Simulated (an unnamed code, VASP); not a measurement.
# Si168P (amorphous Si): VASP beside the unnamed code

Wanted: the spread between two codes on one cell, functional and k mesh. Of the first pair: The structure shown is the start of the unnamed-code relaxation below; VASP solves that cell, so the two are compared at the walk's first step.

Method: plane waves, with VASP 6.6.1 beside it; LDA, in the unnamed code.

### Step 1. Starting point

The cell holds 169 atoms: 168 Si and 1 P. Cell: a = 15.165 Å, b = 15.165 Å, c = 15.165 Å, α = 90.0°, β = 90.0°, γ = 90.0°. It derives from Si (amorphous Si). As first built, before any earlier steps moved the atoms or strained the cell (in the runner's words): 169 atoms (169 Si) placed at random at 2.26 g/cm^3, melted at 2500 K for 20 ps at fixed volume with the modified Tersoff potential (Kumagai, Izumi, Hara and Sakai, Comput. Mater. Sci. 39, 457 (2007)). Quenched from 2500 K to 300 K at 20 K/ps and fixed volume, held 5 ps. The density is a measured one. Nearest the centre at fractional (0.317, 0.672, 0.345): P169 at 0.00 Å, Si144 at 2.36 Å, Si38 at 2.37 Å, Si42 at 2.39 Å, Si86 at 2.91 Å, Si135 at 3.35 Å, Si80 at 3.42 Å, Si62 at 3.49 Å.

### Step 2. The unnamed code: relaxation, LDA

The unnamed code runs on its default PAW (the set named soft_2) files.

The two programs are compared at the cell with which this relaxation starts, whose forces are those of its first step.

File input.yaml:

```yaml
crystal:
  lattice:
    - [15.1647, 0.0, 0.0]
    - [0.0, 15.1647, 0.0]
    - [0.0, 0.0, 15.1647]
  atoms:
    - { symbol: Si, position: [0.94699, 0.87142, 0.32642] }
    - { symbol: Si, position: [0.3263, 0.97265, 0.29866] }
[... 5 atom lines left out ...]
    - { symbol: Si, position: [0.52471, 0.45698, 0.37616] }
    - { symbol: Si, position: [0.25194, 0.866, 0.64451] }
[... 8 atom lines left out ...]
    - { symbol: Si, position: [0.35026, 0.02483, 0.4428] }
[... 10 atom lines left out ...]
    - { symbol: Si, position: [0.14201, 0.87846, 0.44076] }
[... 2 atom lines left out ...]
    - { symbol: Si, position: [0.59316, 0.72659, 0.5392] }
[... 5 atom lines left out ...]
    - { symbol: Si, position: [0.1723, 0.72383, 0.3774] }
[... 3 atom lines left out ...]
    - { symbol: Si, position: [0.30913, 0.51722, 0.37376] }
    - { symbol: Si, position: [0.13952, 0.3404, 0.46211] }
[... 3 atom lines left out ...]
    - { symbol: Si, position: [0.16535, 0.45817, 0.35835] }
    - { symbol: Si, position: [0.1675, 0.96918, 0.30064] }
[... 3 atom lines left out ...]
    - { symbol: Si, position: [0.42295, 0.60419, 0.56564] }
[... 1 atom line left out ...]
    - { symbol: Si, position: [0.16208, 0.52792, 0.09531] }
    - { symbol: Si, position: [0.23327, 0.96937, 0.52959] }
    - { symbol: Si, position: [0.06366, 0.88549, 0.22302] }
    - { symbol: Si, position: [0.0618, 0.7084, 0.62353] }
[... 4 atom lines left out ...]
    - { symbol: Si, position: [0.41334, 0.47872, 0.26728] }
    - { symbol: Si, position: [0.48186, 0.59978, 0.20176] }
[... 12 atom lines left out ...]
    - { symbol: Si, position: [0.46927, 0.96344, 0.51966] }
    - { symbol: Si, position: [0.46532, 0.80897, 0.50032] }
    - { symbol: Si, position: [0.36427, 0.47021, 0.51421] }
[... 1 atom line left out ...]
    - { symbol: Si, position: [0.41512, 0.85418, 0.25549] }
[... 2 atom lines left out ...]
    - { symbol: Si, position: [0.05576, 0.5631, 0.56908] }
[... 2 atom lines left out ...]
    - { symbol: Si, position: [0.30805, 0.77055, 0.18099] }
[... 3 atom lines left out ...]
    - { symbol: Si, position: [0.19618, 0.75845, 0.55178] }
    - { symbol: Si, position: [0.38415, 0.36866, 0.16004] }
    - { symbol: Si, position: [0.52237, 0.80923, 0.35768] }
[... 1 atom line left out ...]
    - { symbol: Si, position: [0.48352, 0.35332, 0.48463] }
[... 1 atom line left out ...]
    - { symbol: Si, position: [0.25379, 0.37439, 0.56118] }
[... 6 atom lines left out ...]
    - { symbol: Si, position: [0.26771, 0.18574, 0.27472] }
[... 1 atom line left out ...]
    - { symbol: Si, position: [0.24633, 0.30555, 0.18028] }
[... 1 atom line left out ...]
    - { symbol: Si, position: [0.86006, 0.11403, 0.43008] }
[... 5 atom lines left out ...]
    - { symbol: Si, position: [0.77952, 0.1744, 0.18773] }
[... 1 atom line left out ...]
    - { symbol: Si, position: [0.65013, 0.45018, 0.78529] }
[... 5 atom lines left out ...]
    - { symbol: Si, position: [0.92473, 0.01501, 0.53426] }
[... 3 atom lines left out ...]
    - { symbol: Si, position: [0.94806, 0.75651, 0.9839] }
[... 9 atom lines left out ...]
    - { symbol: Si, position: [0.45394, 0.89203, 0.91652] }
[... 4 atom lines left out ...]
    - { symbol: Si, position: [0.15813, 0.57812, 0.82233] }
[... 3 atom lines left out ...]
    - { symbol: Si, position: [0.74291, 0.17412, 0.94123] }
[... 1 atom line left out ...]
    - { symbol: Si, position: [0.66311, 0.4022, 0.33416] }
    - { symbol: Si, position: [0.4612, 0.67888, 0.70403] }
    - { symbol: Si, position: [0.99312, 0.59951, 0.31132] }
[... 1 atom line left out ...]
    - { symbol: Si, position: [0.08445, 0.94504, 0.86764] }
[... 9 atom lines left out ...]
    - { symbol: Si, position: [0.1634, 0.35843, 0.68444] }
[... 8 atom lines left out ...]
    - { symbol: Si, position: [0.36884, 0.27188, 0.55714] }
kpoints:
  mp_grid: { grid: [1, 1, 1] }
hamiltonian:
  xc: lda
scf:
  occupations: { method: fermi_dirac, width: 0.025 }
output:
  forces: true
  eigenvalues: true
relax:
  f_tol: 0.05
  max_steps: 90
```

Started as:

```
dft run input.yaml --threads 4 --pin off --max-ram 8192MiB --backend cpu --events-out ev --progress --plain --runs-dir out
```

Numbers of over 12 decimals in the logs are rounded to 6 here.

The program printed:

```text
Engine: dft, aarch64-unknown-linux-gnu
Pseudopotentials: kind: paw
Pseudopotential: Si, paw, valence charge 4, recommended cutoff 420 eV (normal), Si.paw
Pseudopotential: P, paw, valence charge 5, recommended cutoff 420 eV (normal), P.paw
Functional definition: SPW92
  exchange = slater_x
  correlation = pw_c
Crystal: 169 atoms, lattice volume = 3487.398 Å³
Basis set: ecut = 420 eV, 68243 PW (Γ)
Bands: 508, of which v1, the nominal top of the filled ones, is band 339 counted from 1 (338 counted from 0)
Symmetry: 1 space group operations
Space group: P1 (ITA 1), of the structure as read, at distance tolerance 1.5e-4 Å
k-points: 1
Non-local potential: Si, projectors of the file, l = 0: 2, l = 1: 2, l = 2: 2
Non-local potential: P, projectors of the file, l = 0: 2, l = 1: 2, l = 2: 2
PAW form: soft (Blöchl's): semilocal exchange-correlation on the pseudo side does not see the compensation charge
PAW frozen core: Si, regenerated for the run's functional, and the local potential with it (the file was generated under x = pbe(κ = 0.804, μ = 0.219515), c = pbe(β = 0.066725))
PAW frozen core: P, regenerated for the run's functional, and the local potential with it (the file was generated under x = pbe(κ = 0.804, μ = 0.219515), c = pbe(β = 0.066725))
PAW one-centre angular grid: Si, 110 points (default); XC on 64 Gauss nodes
PAW one-centre angular grid: P, 110 points (default); XC on 64 Gauss nodes
Initial density: superposition of atomic densities (neutral atoms: chi_scale 0, normalization atom), corrected by the library's trained network
Initial wavefunctions: pseudopotential atomic-orbital guess
Functional: x = slater, c = lda
SCF iter   1: F=—  HF=-102937.773243 eV  |F-HF|=—  |Δ(HF+E_count)|=         —  Δρ=4.55e-3  dr2=1.39e0  ethr=1.77e-3  ⟨swp⟩=9.0  Hψ=2887  notcnv=0  defer=49
preconditioner: auto → Resta (q_TF=auto, 2.076 Å⁻¹)  ε∞=5.7  [insulator: Δε(μ)=0.076 eV  Ē_g=7.514 eV  σ=0.025 eV  W_gap=0.53  n_scr=514 (ndim 8)  ℏωp=16.4 eV  f_vac=0.006  D(μ)=35.61/eV (n_scr^D=146)  ε∞_Penn≈5.7]
SCF iter   2: F=—  HF=-102937.565683 eV  |F-HF|=—  |Δ(HF+E_count)|=   2.08e-1  Δρ=2.41e-3  dr2=2.51e-1  ethr=2.06e-4  ⟨swp⟩=2.0  Hψ=601  notcnv=0  defer=126
SCF iter   3: F=—  HF=-102937.504438 eV  |F-HF|=—  |Δ(HF+E_count)|=   6.12e-2  Δρ=5.24e-4  dr2=2.60e-2  ethr=3.71e-5  ⟨swp⟩=5.0  Hψ=895  notcnv=0  defer=144
SCF iter   4: F=—  HF=-102937.503611 eV  |F-HF|=—  |Δ(HF+E_count)|=   8.27e-4  Δρ=1.51e-4  dr2=1.93e-3  ethr=3.85e-6  ⟨swp⟩=2.0  Hψ=510  notcnv=0  defer=144
SCF iter   5: F=—  HF=-102937.503572 eV  |F-HF|=—  |Δ(HF+E_count)|=   3.87e-5  Δρ=4.98e-5  dr2=4.33e-4  ethr=2.85e-7  ⟨swp⟩=2.0  Hψ=441  notcnv=0  defer=144
SCF iter   6: F=—  HF=-102937.503583 eV  |F-HF|=—  |Δ(HF+E_count)|=   1.05e-5  Δρ=2.02e-5  dr2=8.68e-5  ethr=6.39e-8  ⟨swp⟩=3.0  Hψ=373  notcnv=0  defer=144
SCF iter   7: F=-102937.503584 eV  HF=-102937.503586 eV  |F-HF|=2.62e-6  |Δ(HF+E_count)|=   3.39e-6  Δρ=7.56e-6  dr2=8.65e-6  ethr=9.23e-9  ⟨swp⟩=17.0  Hψ=3237  notcnv=0
SCF 1 converged in 7 iterations: F = -102937.503584 eV  dr2 = 8.65e-6
  greatest PAW one-centre occupation: 0.807 electrons in one spin orbital (limit 2), on the P atom at site 99 (counted from 0), in its partial waves of l = 0
relax step   1: F+E_penalty+E_count = -102937.50358360 eV  Δ(F+E_penalty+E_count) = +0.000e0 eV  max|allowed force component| = 1.227e0 eV/Å  Δτ_max = 0.0000 Å  (7 SCF iters, dr2 threshold 6.25e-5 eV, accepted)
Initial density: handed on by an earlier stage of this run
Initial wavefunctions: those handed on with the density
iter 1 solved again at ethr=1.44e-5 eV; its pass at ethr=3.10e-3 eV (dr2=9.75e-2 eV) is discarded
SCF iter   1: F=—  HF=-102937.709601 eV  |F-HF|=—  |Δ(HF+E_count)|=         —  Δρ=1.61e-3  dr2=9.66e-2  ethr=1.44e-5  ⟨swp⟩=3.0  Hψ=1783  notcnv=0  defer=146
preconditioner: auto → Resta (q_TF=auto, 2.076 Å⁻¹)  ε∞=5.7  [insulator: Δε(μ)=0.079 eV  Ē_g=7.514 eV  σ=0.025 eV  W_gap=0.55  n_scr=514 (ndim 8)  ℏωp=16.4 eV  f_vac=0.006  D(μ)=36.24/eV (n_scr^D=146)  ε∞_Penn≈5.7]
SCF iter   2: F=—  HF=-102937.692941 eV  |F-HF|=—  |Δ(HF+E_count)|=   1.67e-2  Δρ=9.07e-4  dr2=2.90e-2  ethr=1.43e-5  ⟨swp⟩=1.0  Hψ=362  notcnv=0  defer=146
SCF iter   3: F=—  HF=-102937.690091 eV  |F-HF|=—  |Δ(HF+E_count)|=   2.85e-3  Δρ=1.59e-4  dr2=3.63e-3  ethr=4.29e-6  ⟨swp⟩=2.0  Hψ=701  notcnv=0  defer=146
SCF iter   4: F=—  HF=-102937.689716 eV  |F-HF|=—  |Δ(HF+E_count)|=   3.75e-4  Δρ=6.71e-5  dr2=3.77e-4  ethr=5.36e-7  ⟨swp⟩=2.0  Hψ=384  notcnv=0  defer=146
SCF iter   5: F=—  HF=-102937.689670 eV  |F-HF|=—  |Δ(HF+E_count)|=   4.58e-5  Δρ=3.56e-5  dr2=2.01e-4  ethr=5.57e-8  ⟨swp⟩=3.0  Hψ=762  notcnv=0  defer=146
SCF iter   6: F=-102937.689633 eV  HF=-102937.689646 eV  |F-HF|=1.31e-5  |Δ(HF+E_count)|=   2.42e-5  Δρ=1.08e-5  dr2=1.59e-5  ethr=1.39e-8  ⟨swp⟩=16.0  Hψ=3383  notcnv=0
[...]
- { symbol: Si, position: [0.791981, 0.839696, 0.623520] }
    - { symbol: Si, position: [0.673279, 0.047924, 0.619733] }
    - { symbol: Si, position: [0.709337, 0.190684, 0.674795] }
    - { symbol: Si, position: [0.662700, 0.973538, 0.993218] }
    - { symbol: Si, position: [0.022294, 0.097387, 0.628732] }
    - { symbol: Si, position: [0.253764, 0.135057, 0.977700] }
    - { symbol: Si, position: [0.286022, 0.629945, 0.899501] }
    - { symbol: Si, position: [0.622509, 0.369589, 0.179316] }
    - { symbol: Si, position: [0.597132, 0.028775, 0.224367] }
    - { symbol: Si, position: [0.945849, 0.235475, 0.616915] }
    - { symbol: Si, position: [0.767571, 0.319268, 0.138412] }
    - { symbol: Si, position: [0.997867, 0.037997, 0.774538] }
    - { symbol: Si, position: [0.467675, 0.966919, 0.516434] }
    - { symbol: Si, position: [0.466225, 0.811421, 0.498744] }
    - { symbol: Si, position: [0.362420, 0.467177, 0.524136] }
    - { symbol: Si, position: [0.918755, 0.666962, 0.747704] }
    - { symbol: Si, position: [0.409361, 0.855017, 0.257197] }
    - { symbol: Si, position: [0.455843, 0.965737, 0.670477] }
    - { symbol: Si, position: [0.795768, 0.934349, 0.924459] }
    - { symbol: Si, position: [0.064939, 0.565737, 0.574133] }
    - { symbol: Si, position: [0.130882, 0.482106, 0.945512] }
    - { symbol: Si, position: [0.621515, 0.364650, 0.554369] }
    - { symbol: Si, position: [0.304498, 0.780668, 0.170332] }
    - { symbol: Si, position: [0.622972, 0.733831, 0.979690] }
[...]
- { symbol: P, position: [0.325561, 0.657230, 0.359776] }
[...]
- { symbol: Si, position: [0.765625, 0.841192, 0.149291] }
    - { symbol: Si, position: [0.801300, 0.547307, 0.485743] }
    - { symbol: Si, position: [0.322781, 0.072255, 0.184111] }
    - { symbol: Si, position: [0.725599, 0.941401, 0.262260] }
    - { symbol: Si, position: [0.802788, 0.166307, 0.796082] }
    - { symbol: Si, position: [0.207307, 0.944192, 0.772927] }
    - { symbol: Si, position: [0.592809, 0.119180, 0.358012] }
    - { symbol: Si, position: [0.358470, 0.291493, 0.566805] }
```

Wall time 23 min (4 threads of Arm Neoverse V2, shared host); peak memory 4.1 GiB.

### Step 3. VASP: single point, LDA, start cell, pair 1

The same cell, functional (in two slightly different forms), mesh and smearing now go to VASP, with its own data sets.

Lines of VASP's logs that name or quote its potential files are left out.

File INCAR:

```
SYSTEM = Si168P
PREC = Accurate
ENCUT = 400
EDIFF = 1E-06
NELM = 120
ISMEAR = -1
SIGMA = 0.025
LREAL = Auto
ALGO = Normal
GGA = PW92
NBANDS = 456
LORBIT = 11
LWAVE = .FALSE.
LCHARG = .FALSE.
ISIF = 2
LASPH = .TRUE.
GGA_COMPAT = .FALSE.
```

File POSCAR:

```
Si168P
1.0
   15.1647000000      0.0000000000      0.0000000000
    0.0000000000     15.1647000000      0.0000000000
    0.0000000000      0.0000000000     15.1647000000
Si P
168 1
Direct
    0.9469887304      0.8714184916      0.3264225471
    0.3262972561      0.9726470026      0.2986607055
[... 5 atom lines left out ...]
    0.5247119956      0.4569823340      0.3761630629
    0.2519403615      0.8659980085      0.6445099474
[... 8 atom lines left out ...]
    0.3502608030      0.0248273952      0.4427980771
[... 10 atom lines left out ...]
    0.1420074251      0.8784611631      0.4407604503
[... 2 atom lines left out ...]
    0.5931604318      0.7265887225      0.5391995885
[... 5 atom lines left out ...]
    0.1723014633      0.7238323211      0.3774027841
[... 3 atom lines left out ...]
    0.3091323930      0.5172209144      0.3737627517
    0.1395213885      0.3404023818      0.4621126696
[... 3 atom lines left out ...]
    0.1653511115      0.4581693011      0.3583519621
    0.1675008408      0.9691784209      0.3006389840
[... 3 atom lines left out ...]
    0.4229493495      0.6041926316      0.5656425778
[... 1 atom line left out ...]
    0.1620803577      0.5279168068      0.0953068640
    0.2332720067      0.9693696545      0.5295917493
    0.0636610022      0.8854906460      0.2230179298
    0.0618014204      0.7084017488      0.6235270068
[... 4 atom lines left out ...]
    0.4133415102      0.4787170204      0.2672786141
    0.4818624833      0.5997810705      0.2017580302
[... 12 atom lines left out ...]
    0.4692674435      0.9634414133      0.5196607912
    0.4653174807      0.8089708336      0.5003198217
    0.3642670148      0.4702104229      0.5142073368
[... 1 atom line left out ...]
    0.4151219609      0.8541810916      0.2554880743
[... 2 atom lines left out ...]
    0.0557610767      0.5630971928      0.5690781882
[... 2 atom lines left out ...]
    0.3080509341      0.7705526651      0.1809927002
[... 3 atom lines left out ...]
    0.1961792848      0.7584521949      0.5517814398
    0.3841487138      0.3686587931      0.1600427308
    0.5223710327      0.8092280098      0.3576793474
[... 1 atom line left out ...]
    0.4835176429      0.3533205405      0.4846320732
[... 1 atom line left out ...]
    0.2537867548      0.3743892065      0.5611782627
[... 6 atom lines left out ...]
    0.3982472452      0.6776131410      0.0930318437
[... 1 atom line left out ...]
    0.2762731871      0.8761070117      0.0663580552
[... 1 atom line left out ...]
    0.0995205972      0.5874432069      0.4204830956
[... 5 atom lines left out ...]
    0.5089583045      0.9231768515      0.1546222477
[... 1 atom line left out ...]
    0.1432999004      0.4161308829      0.2075675747
[... 5 atom lines left out ...]
    0.0720489030      0.6326073051      0.1771218685
[... 3 atom lines left out ...]
    0.5502185998      0.5919207106      0.4644602267
[... 9 atom lines left out ...]
    0.1515691046      0.7574432729      0.2251478763
[... 4 atom lines left out ...]
    0.5649567746      0.6657698471      0.3177708758
[... 3 atom lines left out ...]
    0.3403430335      0.7125495394      0.4935013551
[... 1 atom line left out ...]
    0.4612026614      0.6788792393      0.7040297533
    0.9931221851      0.5995107058      0.3113216879
    0.3074508563      0.5644028566      0.0380884554
[... 1 atom line left out ...]
    0.6103582662      0.5303830607      0.1446121585
[... 9 atom lines left out ...]
    0.3886789716      0.8232276273      0.7042671467
[... 8 atom lines left out ...]
    0.3165509374      0.6722981661      0.3453480781
```

File KPOINTS:

```
Automatic mesh
0
Gamma
1 1 1
0 0 0
```

PAW data sets: Si and P (LDA family, release 64).

Started as:

```
export OMP_NUM_THREADS=3
mpirun -np 1 vasp_gam
```

The program printed:

```text
[banner, memory and clock lines left out]
running    1 mpi-ranks, on    1 nodes
[...]
Offloading initialized ...    1 GPUs detected
[...]
|                                                                             |
|               ----> ADVICE to this user running VASP <----                  |
|                                                                             |
|     You enforced a specific xc type in the INCAR file but a different       |
|     [... a line on the potential file left out ...]
|     I HOPE YOU KNOW WHAT YOU ARE DOING!                                     |
|                                                                             |

 LDA part: xc-table for (Slater(with rela. corr.)+PW92), standard interpolation
 POSCAR, INCAR and KPOINTS ok, starting setup
[...]
entering main loop
       N       E                     dE             d eps       ncg     rms          rms(c)
DAV:   1     0.283932108790E+04    0.28393E+04   -0.25056E+05   912   0.106E+03
DAV:   2    -0.607455298846E+03   -0.34468E+04   -0.32279E+04  1152   0.198E+02
DAV:   3    -0.975214889964E+03   -0.36776E+03   -0.35713E+03  1136   0.583E+01
DAV:   4    -0.987583794212E+03   -0.12369E+02   -0.12221E+02  1152   0.127E+01
[...]
DAV:  17    -0.965378586958E+03    0.26801E-05   -0.77317E-05  1024   0.913E-03    0.249E-02
DAV:  18    -0.965378591017E+03   -0.40587E-05   -0.11985E-05  1096   0.378E-03    0.143E-02
DAV:  19    -0.965378591411E+03   -0.39441E-06   -0.69887E-06   824   0.261E-03
   1 F= -.96537859E+03 E0= -.96534144E+03  d E =-.743035E-01
```

Parts of OUTCAR (step 3):

```text
  FREE ENERGIE OF THE ION-ELECTRON SYSTEM (eV)
  ---------------------------------------------------
  free  energy   TOTEN  =      -965.3785914112 eV

  energy  without entropy=     -965.3042879115  energy(sigma->0) =     -965.34143966

[... 1 further part left out ...]
```

The run ends at a pressure of -3.09 GPa, with forces up to 1.4 eV/Å.

[end of part 1 of 2]

[Lines on the potential files, build, host, timing and source positions are cut from VASP's logs without a mark.]

[Logs are printed without paths, hosts, clocks, repeated set-up lines and the standing remarks that a program may print on its own settings, such as how far it seeks lower states.]

[Hosts, paths, dates, database ids (printed as entryN), source tags and the programs' standing remarks are cut or masked in the printed files.]

[VASP runs that did not converge can be left out without a line of their own.]
